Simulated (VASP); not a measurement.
# GeRh2 (P1) in VASP: a series of runs

One crystal, GeRh2, is run at these levels: PBE; tasks: single point.

Everything below comes from runs of VASP 6.6.1. Logs are shortened: lines on timing, memory, paths and dates and some standing lists are left out, and cuts for length are marked.

### Step 1. Starting point

The typed cell holds 12 atoms: a = 7.607 Å, b = 5.466 Å, c = 4.019 Å, α = 90.00°, β = 90.00°, γ = 90.00°.

### Step 2. Single point, PBE

The input, INCAR:

```
SYSTEM = GeRh2
  PREC = Accurate
  ENCUT = 520
  EDIFF = 1E-7
  ISMEAR = 1
  SIGMA = 0.15
  LREAL = .FALSE.
  LASPH = .TRUE.
  NELM = 80
  ALGO = Fast
  ISIF = 2
  LWAVE = .FALSE.
  LCHARG = .FALSE.
  GGA = PE
  NBANDS = 100
```

The input, KPOINTS:

```
regular mesh
0
G
  2 3 4
  0 0 0
```

The input, POSCAR:

```
GeRh2
1.0
    7.6068530000      0.0000000000      0.0000000000
    0.0000000000      5.4664830000      0.0000000000
    0.0000000000      0.0000000000      4.0194730000
Ge Rh
4 8
Direct
    0.6040599181      0.7211455702      0.2554509012
    0.3931507550      0.2865963363      0.7516612252
    0.0971685663      0.7790380030      0.7420413074
    0.8932314059      0.2144673275      0.2528212032
    0.2062918792      0.0241835564      0.2454714835
    0.7947846501      0.9824693500      0.7420910652
    0.7044810778      0.4714824870      0.7475706392
    0.2951128410      0.5219460117      0.2536466845
    0.5805037905      0.1656165399      0.2503430176
    0.4286395438      0.8395251572      0.7643653782
    0.0757711500      0.3395204924      0.7509083902
    0.9231594195      0.6543759489      0.2442096265
```

Potentials or basis: VASP PAW PBE potentials, release 64 (Ge_d, Rh_pv).

On the command line:

```bash
$ cat potpaw_PBE.64/Ge_d/POTCAR potpaw_PBE.64/Rh_pv/POTCAR > POTCAR
$ mpirun -np 1 vasp_std > vasp.out
```

OUTCAR:

```text
SYSTEM = GeRh2
   PREC = Accurate
   ENCUT = 520
   EDIFF = 1E-7
   ISMEAR = 1
   LREAL = .FALSE.
   LASPH = .TRUE.
   NELM = 80
   ISIF = 2
   GGA = PE

 ion  position               nearest neighbor table
   1  0.604  0.721  0.255-   9 2.44  12 2.46  10 2.47   7 2.52  10 2.53   7 2.57   8 2.59   6 2.82
                             6 2.90   9 3.04
   2  0.393  0.287  0.752-  11 2.43  10 2.46   8 2.49   8 2.51   9 2.55   9 2.56   7 2.57   5 2.83
                             5 2.87  10 3.04
   3  0.097  0.779  0.742-  11 2.41  12 2.49  12 2.51   5 2.54  10 2.54   6 2.55   5 2.57   8 2.85
                             8 2.91  11 3.07
   4  0.893  0.214  0.253-   9 2.39  12 2.42   6 2.46   6 2.53  11 2.53  11 2.54   5 2.60   7 2.83
                             7 2.86  12 3.07
   5  0.206  0.024  0.245-   3 2.54   3 2.57   4 2.60  10 2.76   8 2.80  11 2.81   8 2.83   2 2.83
                            11 2.84   2 2.87  10 2.87   9 2.95  12 2.95
   6  0.795  0.982  0.742-   4 2.46   4 2.53   3 2.55   9 2.75   7 2.76   9 2.80   1 2.82  12 2.86
                            12 2.87   7 2.88  10 2.89  11 2.89   1 2.90
   7  0.704  0.471  0.748-   1 2.52   1 2.57   2 2.57   6 2.76   9 2.77  12 2.78   9 2.79  12 2.80
                             4 2.83   4 2.86   6 2.88  10 2.91  11 2.92
   8  0.295  0.522  0.254-   2 2.49   2 2.51   1 2.59  11 2.79   5 2.80  11 2.80  10 2.81   5 2.83
                             3 2.85  10 2.87   3 2.91   9 2.92  12 2.92
   9  0.581  0.166  0.250-   4 2.39   1 2.44   2 2.55   2 2.56   6 2.75   7 2.77   7 2.79   6 2.80
                            10 2.89   8 2.92   5 2.95  10 2.96   1 3.04
  10  0.429  0.840  0.764-   2 2.46   1 2.47   1 2.53   3 2.54   5 2.76   8 2.81   5 2.87   8 2.87
                             9 2.89   6 2.89   7 2.91   9 2.96   2 3.04
  11  0.076  0.340  0.751-   3 2.41   2 2.43   4 2.53   4 2.54   8 2.79   8 2.80   5 2.81   5 2.84
                            12 2.87   6 2.89  12 2.91   7 2.92   3 3.07
  12  0.923  0.654  0.244-   4 2.42   1 2.46   3 2.49   3 2.51   7 2.78   7 2.80   6 2.86  11 2.87
                             6 2.87  11 2.91   8 2.92   5 2.95   4 3.07

  LATTYP: Found a simple orthorhombic cell.
 ALAT       =     4.0194730000
 B/A-ratio  =     1.3599999303
 C/A-ratio  =     1.8925000865

  Lattice vectors:

 A1 = (   0.0000000000,   0.0000000000,  -4.0194730000)
 A2 = (   0.0000000000,   5.4664830000,   0.0000000000)
 A3 = (   7.6068530000,   0.0000000000,   0.0000000000)

Analysis of symmetry for initial positions (statically):
=====================================================================
 Subroutine PRICEL returns:
 Original cell was already a primitive cell.

 Routine SETGRP: Setting up the symmetry group for a
 simple orthorhombic supercell.
[... 145 lines left out ...]
   IALGO  =     68    algorithm
   IMIX   =      4    mixing-type and parameters
     AMIX     =   0.40;   BMIX     =  1.00
     AMIX_MAG =   1.60;   BMIX_MAG =  1.00
  volume/ion in A,a.u.               =      13.93        93.99
  Fermi-wavevector in a.u.,A,eV,Ry     =   1.665527  3.147390 37.742291  2.773980
  Thomas-Fermi vector in A             =   2.751882
   LORBIT       =      0    0 simple, 1 ext, 2 COOP (PROOUT), +10 PAW based schemes
   GGA     = PE    functional components
   LHFCALC =     F    Hartree Fock is set to
   AEXX    =    0.0000 exact exchange contribution
   IVDW    =     0    specifies the selected vdW correction
   LEPSILON=     F    determine dielectric tensor
   LRPA    =     F    only Hartree local field effects (RPA)
 non-spin polarized calculation
 RMM-DIIS sequential band-by-band and
 Methfessel and Paxton  Order N= 1 SIGMA  =   0.15
  energy-cutoff  :      520.00
  volume of cell :      167.14
 maximum number of plane-waves:      4540
 NGX is ok and might be reduce to    60
   NGX = 29   NGY = 21   NGZ = 15

 number of electron     176.0000010 magnetization

 Free energy of the ion-electron system (eV)
  ---------------------------------------------------
  ext. energy  EPLUGINS =         0.00000000
  ---------------------------------------------------
  free energy    TOTEN  =       -81.27600198 eV

  energy without entropy =      -81.26941280  energy(sigma->0) =      -81.27380559

 E-fermi :  11.0319     XC(G=0): -13.5526

 val. band max:       11.0085832088   @ k =   0.5000   0.0000   0.0000
 cond. band min:      11.0342042261   @ k =   0.0000   0.0000   0.5000
 fundamental gap:      0.0256210173
 Fermi energy:        11.0318859108

 k-point     1 :       0.0000    0.0000    0.0000
  band No.  band energies     occupation
      1     -35.4717      2.00000
      2     -35.4252      2.00000
      3     -35.4051      2.00000
      4     -35.3923      2.00000
      5     -35.3719      2.00000
      6     -35.3605      2.00000
[... 1431 lines left out ...]
     99      15.1953      0.00000
    100      15.2263      0.00000

------------------------ aborting loop because EDIFF is reached ----------------------------------------

  FORCE on cell =-STRESS in cart. coord.  units (eV):
  Direction    XX          YY          ZZ          XY          YZ          ZX
  --------------------------------------------------------------------------------------
  -------------------------------------------------------------------------------------
  Total        6.3426915      7.1817443      6.9687558     -0.0285451     -0.4001378      0.1008909
  in kB       60.7997835     68.8427770     66.8011113     -0.2736274     -3.8356415      0.9671205
  external PRESSURE =      65.4812239 kB  Pullay stress =       0.0000000 kB

 VOLUME and BASIS-vectors are now :
 -----------------------------------------------------------------------------
  energy-cutoff  :      520.00
  volume of cell :      167.14
      direct lattice vectors                 reciprocal lattice vectors
     7.606853000  0.000000000  0.000000000     0.131460408  0.000000000  0.000000000
     0.000000000  5.466483000  0.000000000     0.000000000  0.182932975  0.000000000
     0.000000000  0.000000000  4.019473000     0.000000000  0.000000000  0.248788834

 POSITION                                       TOTAL-FORCE (eV/Angst)
 -----------------------------------------------------------------------------------
      4.59500      3.94213      1.02678        -0.223502     -0.294518      0.064379
      2.99064      1.56667      3.02128         0.579253     -0.112082     -0.019903
      0.73915      4.25860      2.98261         0.385455      0.574529      0.125236
      6.79468      1.17238      1.01621         0.898535     -0.114362     -0.266537
      1.56923      0.13220      0.98667        -0.194841      0.083378      0.210335
      6.04581      5.37065      2.98282         0.022345     -0.842990      0.396819
      5.35888      2.57735      3.00484        -0.059719      0.181537      0.063769
      2.24488      2.85321      1.01953         0.001253      0.468366      0.009278
      4.41581      0.90534      1.00625        -1.247829      0.141284     -0.055125
      3.26060      4.58925      3.07235         0.005227     -0.175846     -0.532727
      0.57638      1.85598      3.01826        -0.631973     -0.448873      0.001831
      7.02234      3.57714      0.98159         0.465797      0.539579      0.002645
 -----------------------------------------------------------------------------------
    total drift:                                0.001599     -0.000877      0.001324

  FREE ENERGIE OF THE ION-ELECTRON SYSTEM (eV)
  ---------------------------------------------------
  free  energy   TOTEN  =       -81.2760019823 eV

  energy  without entropy=      -81.2694127989  energy(sigma->0) =      -81.27380559
```

stdout:

```text
POSCAR found type information on POSCAR GeRh
 POSCAR found :  2 types and      12 ions
 scaLAPACK will be used
 LDA part: xc-table for (Slater+PW92), standard interpolation
 POSCAR, INCAR and KPOINTS ok, starting setup
 FFT: planning ... GRIDC
 FFT: planning ... GRID_SOFT
 FFT: planning ... GRID
 WAVECAR not read
 entering main loop
WARNING in EDDRMM: call to ZHEGV failed, returncode =   8  4     86
WARNING in EDDRMM: call to ZHEGV failed, returncode =   8  4     87
WARNING in EDDRMM: call to ZHEGV failed, returncode =   8  4     85
WARNING in EDDRMM: call to ZHEGV failed, returncode =   6  3     88
 num prob  num prob  num prob  num prob  num prob  num prob  num prob  num prob  num prob  num prob RMM:  20    -0.812760020242E+02    0.11822E-06   -0.11108E-06  3341   0.354E-03    0.931E-04
WARNING in EDDRMM: call to ZHEGV failed, returncode =   8  4     93
 num prob  num prob  num prob  num prob  num prob  num prob  num prob  num prob  num prob  num prob  num prob  num prob  num prob  num prob  num prob  num prob  num prob  num prob  num prob  num prob  num prob  num prob  num prob  num prob RMM:  21    -0.812760019823E+02    0.41902E-07   -0.38084E-07  2250   0.215E-03
```

It took 9 min on 1 thread of Intel Xeon Platinum 8259CL at 2.50GHz (Skylake/Cascade Lake), shared host; peak memory 0.35 GiB.

What came out:

```
Free energy            : -81.2760 eV
Pressure               : 6.5 GPa
Largest force          : 1.257 eV/Å
Band gap on the k mesh : none (metal or under the smearing width)
```

Forces in eV/Å, atoms in the order of the input:
```
Ge  -0.224 -0.295  0.064
Ge   0.579 -0.112 -0.020
Ge   0.385  0.575  0.125
Ge   0.899 -0.114 -0.267
Rh  -0.195  0.083  0.210
Rh   0.022 -0.843  0.397
Rh  -0.060  0.182  0.064
Rh   0.001  0.468  0.009
Rh  -1.248  0.141 -0.055
Rh   0.005 -0.176 -0.533
Rh  -0.632 -0.449  0.002
Rh   0.466  0.540  0.003
```

Levels at points of the mesh, in eV from the Fermi level:
| k point | band 84 | band 85 | band 86 | band 87 | band 88 | band 89 | band 90 | band 91 | band 92 | band 93 |
| --- | --- | --- | --- | --- | --- | --- | --- | --- | --- | --- |
| (0.00, 0.00, 0.00) | -0.88 | -0.81 | -0.49 | -0.42 | 0.02 | 0.04 | 0.09 | 0.67 | 0.93 | 1.16 |
| (0.50, 0.00, 0.00) | -0.81 | -0.33 | -0.30 | -0.02 | 0.02 | 0.03 | 0.04 | 0.87 | 0.90 | 1.90 |
| (0.00, 0.00, 0.50) | -1.26 | -1.00 | -0.93 | -0.78 | -0.76 | 0.00 | 0.02 | 0.05 | 0.14 | 1.85 |
| (0.50, 0.00, 0.50) | -1.45 | -1.02 | -1.01 | -0.53 | -0.50 | 0.09 | 0.11 | 0.78 | 0.83 | 1.13 |

Caveat: the k mesh is coarse (spacing up to 0.41 Å⁻¹), so the values aren't converged; forces of over 1 eV/Å show positions far from the minimum, so gaps and moduli don't describe the material at rest.

### Step 3. Single point, PBE

The input, INCAR:

```
PREC = Accurate
ENCUT = 520
EDIFF = 1E-6
ISMEAR = 1
SIGMA = 0.15
LREAL = False
LASPH = True
NELM = 60
ALGO = Fast
ISIF = 2
LWAVE = False
LCHARG = False
GGA = PE
NBANDS = 100
```

The input, KPOINTS:

```
Automatic mesh
0
Gamma
  2 3 4
```

The input, POSCAR:

```
GeRh2
1.0
    7.6068530000      0.0000000000      0.0000000000
    0.0000000000      5.4664830000      0.0000000000
    0.0000000000      0.0000000000      4.0194730000
Ge Rh
4 8
Direct
    0.6027428162      0.7285858202      0.2611140814
    0.3922991545      0.2859330213      0.7532696451
    0.0899722921      0.7724458303      0.7344758878
    0.8930141019      0.2156616969      0.2547630000
    0.2053277485      0.0195229730      0.2414318992
    0.7966214149      0.9924763326      0.7351192557
    0.7018693539      0.4722782454      0.7452817820
    0.2972460491      0.5157052533      0.2573046268
    0.5885036821      0.1684541962      0.2505515026
    0.4282792109      0.8417393780      0.7774981944
    0.0797902891      0.3412651242      0.7518097522
    0.9178699786      0.6467048375      0.2384464332
```

Potentials or basis: VASP PAW PBE potentials, release 64 (Ge_d, Rh_pv).

On the command line:

```bash
$ cat potpaw_PBE.64/Ge_d/POTCAR potpaw_PBE.64/Rh_pv/POTCAR > POTCAR
$ mpirun -np 1 vasp_std > vasp.out
```

Run time: 7 min. Hardware: 1 thread of Intel Xeon Platinum 8259CL at 2.50GHz (Skylake/Cascade Lake), shared host; peak memory 0.35 GiB.

It converged, with:

| Item | Value |
| --- | --- |
| Free energy | -80.8438 eV |
| Pressure | 8.5 GPa |
| Largest force | 2.261 eV/Å |
| Band gap on the k mesh | none (metal or under the smearing width) |

Forces in eV/Å, atoms in the order of the input:
```
Ge  -0.254 -0.529  0.149
Ge   0.936 -0.223  0.001
Ge   0.756  1.068  0.216
Ge   1.636 -0.225 -0.562
Rh  -0.325  0.077  0.456
Rh  -0.033 -1.522  0.882
Rh  -0.062  0.430  0.092
Rh  -0.070  0.769 -0.045
Rh  -2.239  0.229 -0.211
Rh  -0.052 -0.323 -1.057
Rh  -1.010 -0.798  0.006
Rh   0.717  1.046  0.074
```

Stress tensor (GPa, compression positive):
```
 7.72 -0.15  0.16
-0.15  9.28 -0.87
 0.16 -0.87  8.64
```

Levels at points of the mesh, in eV from the Fermi level:
```
           k point  band 86  band 87  band 88  band 89  band 90  band 91
(0.00, 0.00, 0.00)    -0.46    -0.40    -0.01     0.02     0.14     0.63
(0.50, 0.00, 0.00)    -0.28    -0.03     0.05     0.06     0.09     0.87
(0.00, 0.00, 0.50)    -0.86    -0.78    -0.75    -0.03    -0.02     0.08
(0.50, 0.00, 0.50)    -0.94    -0.55    -0.50     0.11     0.16     0.76
```

Caveat: the k mesh is coarse (spacing up to 0.41 Å⁻¹), so the values aren't converged; forces of over 1 eV/Å show positions far from the minimum, so gaps and moduli don't describe the material at rest.

(Part 1 of 2 ends here.)
